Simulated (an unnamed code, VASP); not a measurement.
# SiO2 in two plane-wave programs

Wanted: the spread between two codes on one cell, functional and k mesh. The cell is taken from a series of runs on this material, whose earlier steps may have relaxed, scaled, displaced or heated it; both programs get it as it stands.

Method: plane waves, with VASP 6.6.1 beside it; PBE, in the unnamed code.

## 1. The starting structure

The structure is tetragonal, space group P4_2/mnm (No. 136). Conventional cell: a = 4.201 Å, b = 4.201 Å, c = 2.681 Å, α = 90.00°, β = 90.00°, γ = 90.00°. Nearest to O lie 3 Si at 1.77 to 1.82 Å. Nearest to Si lie 6 O at 1.77 to 1.82 Å. Farther neighbours and most contacts between anions are not listed.

## 2. VASP: zone-centre phonons, PBE

Second derivatives magnify differences that forces hide, and they need a tight electronic threshold.

Lines of VASP's logs that name or quote its potential files are left out.

The input, INCAR:

```
SYSTEM = SiO2
PREC = Accurate
ENCUT = 600
EDIFF = 1E-08
NELM = 120
ISMEAR = 0
SIGMA = 0.01
LREAL = .FALSE.
ALGO = Normal
GGA = PE
NBANDS = 22
LORBIT = 11
LWAVE = .FALSE.
LCHARG = .FALSE.
ISIF = 2
IBRION = 8
LEPSILON = .TRUE.
LASPH = .TRUE.
GGA_COMPAT = .FALSE.
EFERMI = MIDGAP
KPAR = 2
```

The input, POSCAR:

```
SiO2
1.0
    4.2005245897      0.0000000000      0.0000000000
    0.0000000000      4.2005245897      0.0000000000
    0.0000000000      0.0000000000      2.6806046255
O Si
4 2
Direct
    0.6939360950      0.6939360950      1.0000000000
    0.1939360950      0.8060639050      0.5000000000
    0.3060639050      0.3060639050      1.0000000000
    0.8060639050      0.1939360950      0.5000000000
    0.5000000000      0.5000000000      0.5000000000
    0.0000000000      0.0000000000      1.0000000000
```

The input, KPOINTS:

```
Automatic mesh
0
Gamma
8 8 8
0 0 0
```

Potentials, in the order of the species: O and Si (PBE family, release 64).

Launch:

```
$ mpirun -np 2 vasp_std
```

Numbers of over 12 decimals in the logs are rounded to 6 here.

Log:

```text
[banner, memory and clock lines left out]
running    2 mpi-ranks, on    1 nodes
 distrk:  each k-point on    1 cores,    2 groups
 distr:  one band on    1 cores,    1 groups

 POSCAR found type information on POSCAR O Si
 POSCAR found :  2 types and       6 ions
 LDA part: xc-table for (Slater+PW92), standard interpolation
 POSCAR, INCAR and KPOINTS ok, starting setup
 FFT: planning ... GRIDC
 FFT: planning ... GRID_SOFT
 FFT: planning ... GRID
 WAVECAR not read
 entering main loop
       N       E                     dE             d eps       ncg     rms          rms(c)
DAV:   1     0.167790585901E+03    0.16779E+03   -0.19561E+04  3324   0.157E+03
DAV:   2    -0.431782882154E+02   -0.21097E+03   -0.20248E+03  4382   0.324E+02
DAV:   3    -0.508602632651E+02   -0.76820E+01   -0.76516E+01  4194   0.617E+01
DAV:   4    -0.509154562020E+02   -0.55193E-01   -0.55171E-01  4062   0.602E+00
DAV:   5    -0.509159673960E+02   -0.51119E-03   -0.51115E-03  4152   0.561E-01    0.173E+01
DAV:   6    -0.462665144347E+02    0.46495E+01   -0.16416E+01  3894   0.278E+01    0.783E+00
DAV:   7    -0.462921712121E+02   -0.25657E-01   -0.57267E-01  3924   0.499E+00    0.292E+00
DAV:   8    -0.463058968984E+02   -0.13726E-01   -0.20602E-02  3948   0.138E+00    0.109E+00
DAV:   9    -0.463124005414E+02   -0.65036E-02   -0.85263E-03  3972   0.908E-01    0.267E-01
DAV:  10    -0.463126262324E+02   -0.22569E-03   -0.66594E-04  4044   0.201E-01    0.472E-02
DAV:  11    -0.463125892602E+02    0.36972E-04   -0.15271E-04  4056   0.903E-02    0.665E-03
DAV:  12    -0.463125904004E+02   -0.11402E-05   -0.79842E-06  3960   0.206E-02    0.448E-03
DAV:  13    -0.463125903190E+02    0.81426E-07   -0.11773E-06  4020   0.812E-03    0.338E-03
DAV:  14    -0.463125903403E+02   -0.21285E-07   -0.30088E-08  3790   0.135E-03    0.938E-04
DAV:  15    -0.463125903458E+02   -0.55711E-08   -0.59589E-09  2640   0.620E-04
   1 F= -.46312590E+02 E0= -.46312590E+02  d E =0.000000E+00
 Linear response reoptimize wavefunctions to high precision
DAV:   1    -0.463125903497E+02   -0.38608E-08   -0.74268E-10  2670   0.222E-04
DAV:   2    -0.463125903497E+02    0.10459E-10   -0.68947E-11  2418   0.641E-05
 Linear response G [H, r] |phi>, progress :
  Direction:   1
       N       E                     dE             d eps       ncg     rms
RMM:   1    -0.137660061876E+03   -0.13766E+03    0.14119E+01  7484   0.993E+01
RMM:   2    -0.116675116652E+03    0.20985E+02   -0.86676E+00  5498   0.210E+01
RMM:   3    -0.116732046811E+03   -0.56930E-01   -0.91415E-02  5727   0.202E+00
RMM:   4    -0.116733933468E+03   -0.18867E-02   -0.10230E-03  6026   0.254E-01
RMM:   5    -0.116734016153E+03   -0.82685E-04    0.22257E-05  6072   0.362E-02
RMM:   6    -0.116734022601E+03   -0.64485E-05    0.81353E-06  6158   0.678E-03
RMM:   7    -0.116734023495E+03   -0.89402E-06    0.43651E-06  6093   0.290E-03
RMM:   8    -0.116734023474E+03    0.21693E-07    0.19120E-05  4857   0.233E-03
RMM:   9    -0.116734023785E+03   -0.31177E-06   -0.25953E-06  3978   0.226E-03
RMM:  10    -0.116734024908E+03   -0.11229E-05    0.14666E-05  3728   0.226E-03
RMM:  11    -0.116734024381E+03    0.52718E-06   -0.50199E-05  3720   0.228E-03
 Linear response G [H, r] |phi>, progress :
  Direction:   2
       N       E                     dE             d eps       ncg     rms
RMM:   1    -0.137883884506E+03   -0.13788E+03    0.53565E+01  7495   0.100E+02
RMM:   2    -0.113649668008E+03    0.24234E+02   -0.99545E+00  5552   0.227E+01
RMM:   3    -0.113726077381E+03   -0.76409E-01   -0.10053E-01  5748   0.215E+00
RMM:   4    -0.113728289926E+03   -0.22125E-02   -0.12931E-03  6071   0.277E-01
RMM:   5    -0.113728377313E+03   -0.87387E-04    0.43710E-06  6123   0.381E-02
RMM:   6    -0.113728384039E+03   -0.67255E-05   -0.70787E-06  6203   0.666E-03
RMM:   7    -0.113728384976E+03   -0.93718E-06   -0.10991E-05  6123   0.256E-03
RMM:   8    -0.113728384902E+03    0.73910E-07    0.61574E-06  4917   0.198E-03
RMM:   9    -0.113728385293E+03   -0.39061E-06   -0.17791E-07  3994   0.191E-03
RMM:  10    -0.113728385594E+03   -0.30161E-06    0.76030E-05  3774   0.192E-03
RMM:  11    -0.113728385346E+03    0.24802E-06    0.13564E-04  3760   0.194E-03
 Linear response G [H, r] |phi>, progress :
  Direction:   3
       N       E                     dE             d eps       ncg     rms
RMM:   1    -0.133841791457E+03   -0.13384E+03    0.40236E+01  7241   0.963E+01
 LRF_COMMUTATOR internal error: the vector H(1)-e(1) S(1) |phi(0)> is not orthog
 onal to |phi(0)> (-1.015705727540617E-004,6.257147577848343E-014)
 LRF_COMMUTATOR internal error: the vector H(1)-e(1) S(1) |phi(0)> is not orthog
 onal to |phi(0)> (1.015705727684946E-004,2.302324997316418E-014)
 LRF_COMMUTATOR internal error: the vector H(1)-e(1) S(1) |phi(0)> is not orthog
 onal to |phi(0)> (-1.050429179267898E-004,1.704712759842408E-014)
 LRF_COMMUTATOR internal error: the vector H(1)-e(1) S(1) |phi(0)> is not orthog
[...]
RMM:   6    -0.347744215062E+00   -0.79907E-09   -0.16647E-08  4059   0.213E-04
 change of polarisation eV/A/(eV/A) component  3 :    -0.059    -0.046     0.695
 dielectric tensor                  component  3 :    -0.225    -0.177     3.661
 Linear response to external field, progress :
  Direction:   1
       N       E                     dE             d eps       ncg     rms          rms(c)
[...]
RMM:   3    -0.342284373653E+00    0.54042E-02   -0.61177E-03  5541   0.498E-01    0.626E-01
RMM:   4    -0.360201303980E+00   -0.17917E-01   -0.98843E-03  5731   0.642E-01    0.702E-02
RMM:   5    -0.362414097513E+00   -0.22128E-02   -0.13675E-04  5737   0.893E-02    0.130E-02
RMM:   6    -0.362779650943E+00   -0.36555E-03   -0.36345E-06  6017   0.141E-02    0.442E-03
RMM:   7    -0.362866269167E+00   -0.86618E-04   -0.42001E-07  5854   0.479E-03    0.382E-04
RMM:   8    -0.362880502642E+00   -0.14233E-04    0.12741E-07  6086   0.699E-04    0.188E-04
RMM:   9    -0.362880254009E+00    0.24863E-06   -0.56277E-09  5137   0.301E-04    0.225E-05
RMM:  10    -0.362880005316E+00    0.24869E-06   -0.22734E-09  3250   0.125E-04    0.124E-05
RMM:  11    -0.362880104417E+00   -0.99102E-07   -0.20373E-08  3283   0.126E-04    0.111E-06
 change of polarisation eV/A/(eV/A) component  3 :    -0.058    -0.046     0.668
 dielectric tensor                  component  3 :    -0.224    -0.176     3.557
 Linear response DOF=           4
 Linear response progress:
  Degree of freedom:   1/  4
       N       E                     dE             d eps       ncg     rms          rms(c)
RMM:   1    -0.382975665781E+00   -0.38298E+00    0.33712E-01 14041   0.386E+00
RMM:   2    -0.375519349573E+00    0.74563E-02   -0.88798E-03 12830   0.592E-01    0.229E-01
RMM:   3    -0.376860226378E+00   -0.13409E-02   -0.13679E-03 11871   0.216E-01    0.125E-01
RMM:   4    -0.378973969770E+00   -0.21137E-02   -0.10350E-03 12297   0.176E-01    0.348E-02
RMM:   5    -0.379142809080E+00   -0.16884E-03   -0.35484E-05 13309   0.384E-02    0.105E-02
RMM:   6    -0.379215395808E+00   -0.72587E-04   -0.12134E-06 13624   0.639E-03    0.295E-03
RMM:   7    -0.379220343189E+00   -0.49474E-05   -0.25494E-07 13587   0.254E-03    0.539E-04
RMM:   8    -0.379218828505E+00    0.15147E-05    0.33007E-08 13719   0.619E-04    0.250E-04
RMM:   9    -0.379220959160E+00   -0.21307E-05   -0.40733E-08 13650   0.312E-04    0.530E-05
RMM:  10    -0.379220539562E+00    0.41960E-06   -0.26061E-09 13658   0.170E-04    0.137E-05
RMM:  11    -0.379220634505E+00   -0.94943E-07   -0.27190E-08 13833   0.958E-05    0.426E-06
RMM:  12    -0.379220644749E+00   -0.10244E-07   -0.42865E-09 13831   0.852E-05    0.148E-06
RMM:  13    -0.379220652766E+00   -0.80174E-08   -0.41023E-08 12306   0.801E-05    0.409E-07
 first order change of Fermi-energy  -0.18503E+00
 force on displaced ion       1 direction 1 : -21.835 -10.228   0.000
 Born effective charge ion    1 direction 1 :  -1.906  -0.576   0.000
 Linear response progress:
  Degree of freedom:   2/  4
       N       E                     dE             d eps       ncg     rms          rms(c)
RMM:   1    -0.359625555536E+00   -0.35963E+00    0.38213E-01 12192   0.387E+00
RMM:   2    -0.353715750643E+00    0.59098E-02   -0.76962E-03 10982   0.551E-01    0.228E-01
RMM:   3    -0.355294790790E+00   -0.15790E-02   -0.85527E-04  9830   0.189E-01    0.123E-01
RMM:   4    -0.357853066516E+00   -0.25583E-02   -0.86435E-04 10001   0.186E-01    0.251E-02
RMM:   5    -0.357784505683E+00    0.68561E-04   -0.36974E-05 11419   0.389E-02    0.266E-03
RMM:   6    -0.357843573191E+00   -0.59068E-04   -0.31492E-07 11929   0.618E-03    0.109E-03
RMM:   7    -0.357833575968E+00    0.99972E-05    0.10087E-07 11815   0.161E-03    0.200E-04
RMM:   8    -0.357835523867E+00   -0.19479E-05    0.10316E-08 11920   0.281E-04    0.932E-05
RMM:   9    -0.357836244088E+00   -0.72022E-06    0.79999E-10 12076   0.144E-04    0.897E-06
RMM:  10    -0.357836265723E+00   -0.21634E-07    0.24849E-09 12028   0.757E-05    0.464E-06
RMM:  11    -0.357836262241E+00    0.34816E-08   -0.71896E-09 11489   0.689E-05    0.714E-07
 first order change of Fermi-energy   0.35956E-03
 force on displaced ion       1 direction 3 :  -0.004  -0.004 -19.598
 Born effective charge ion    1 direction 3 :  -0.000  -0.000  -2.027
 Linear response progress:
  Degree of freedom:   3/  4
       N       E                     dE             d eps       ncg     rms          rms(c)
RMM:   1    -0.316165087301E-01   -0.31617E-01    0.11392E-01 21973   0.185E+00
RMM:   2    -0.230113955344E-01    0.86051E-02   -0.43879E-03 12898   0.486E-01    0.152E-01
RMM:   3    -0.222359352737E-01    0.77546E-03   -0.54489E-04 13205   0.118E-01    0.993E-02
RMM:   4    -0.217539046499E-01    0.48203E-03   -0.27829E-04 13089   0.122E-01    0.266E-02
RMM:   5    -0.216965112772E-01    0.57393E-04   -0.10315E-05 13358   0.401E-02    0.778E-03
RMM:   6    -0.216942211356E-01    0.22901E-05    0.70282E-06 12956   0.120E-02    0.137E-03
RMM:   7    -0.216965607166E-01   -0.23396E-05    0.28092E-06 13530   0.282E-03    0.723E-04
RMM:   8    -0.216987331096E-01   -0.21724E-05    0.43267E-07 13120   0.101E-03    0.182E-04
RMM:   9    -0.216989434656E-01   -0.21036E-06    0.21421E-07 13616   0.278E-04    0.563E-05
RMM:  10    -0.216989997910E-01   -0.56325E-07   -0.62727E-09 13467   0.989E-05    0.186E-05
RMM:  11    -0.216990088532E-01   -0.90622E-08   -0.95287E-09 13727   0.434E-05    0.445E-06
 first order change of Fermi-energy  -0.53066E-05
 force on displaced ion       5 direction 1 : -30.707  -8.582   0.000
 Born effective charge ion    5 direction 1 :   3.812  -0.389   0.000
 Linear response progress:
  Degree of freedom:   4/  4
       N       E                     dE             d eps       ncg     rms          rms(c)
RMM:   1    -0.180643369532E-01   -0.18064E-01    0.37258E-02 10355   0.123E+00
RMM:   2    -0.157327521330E-01    0.23316E-02   -0.11927E-03  7710   0.227E-01    0.180E-01
RMM:   3    -0.156705383077E-01    0.62214E-04   -0.12555E-04  7904   0.644E-02    0.107E-01
RMM:   4    -0.157549904472E-01   -0.84452E-04   -0.16190E-04  7695   0.749E-02    0.823E-03
RMM:   5    -0.157166963937E-01    0.38294E-04   -0.47159E-06  7881   0.127E-02    0.200E-03
RMM:   6    -0.157133651954E-01    0.33312E-05   -0.17008E-07  8104   0.227E-03    0.865E-04
RMM:   7    -0.157105404323E-01    0.28248E-05   -0.15112E-08  8106   0.804E-04    0.177E-04
RMM:   8    -0.157102142953E-01    0.32614E-06    0.37609E-09  8009   0.164E-04    0.428E-05
RMM:   9    -0.157104207940E-01   -0.20650E-06   -0.74959E-09  8199   0.627E-05    0.521E-06
RMM:  10    -0.157104208504E-01   -0.56408E-10   -0.89492E-09  8043   0.262E-05    0.175E-06
 first order change of Fermi-energy   0.47576E-05
 force on displaced ion       5 direction 3 :  -0.000   0.000 -22.791
 Born effective charge ion    5 direction 3 :   0.000   0.000   4.053
 Born effective charges drift removed
 Linear response finished
```

[end of part 1 of 3]

[Lines on the potential files, build, host, timing and source positions are cut from VASP's logs without a mark.]

[Logs are printed without paths, hosts, clocks, repeated set-up lines and the standing remarks that a program may print on its own settings, such as how far it seeks lower states.]

[Hosts, paths, dates, database ids (printed as entryN), source tags and the programs' standing remarks are cut or masked in the printed files.]

[VASP runs that did not converge can be left out without a line of their own.]
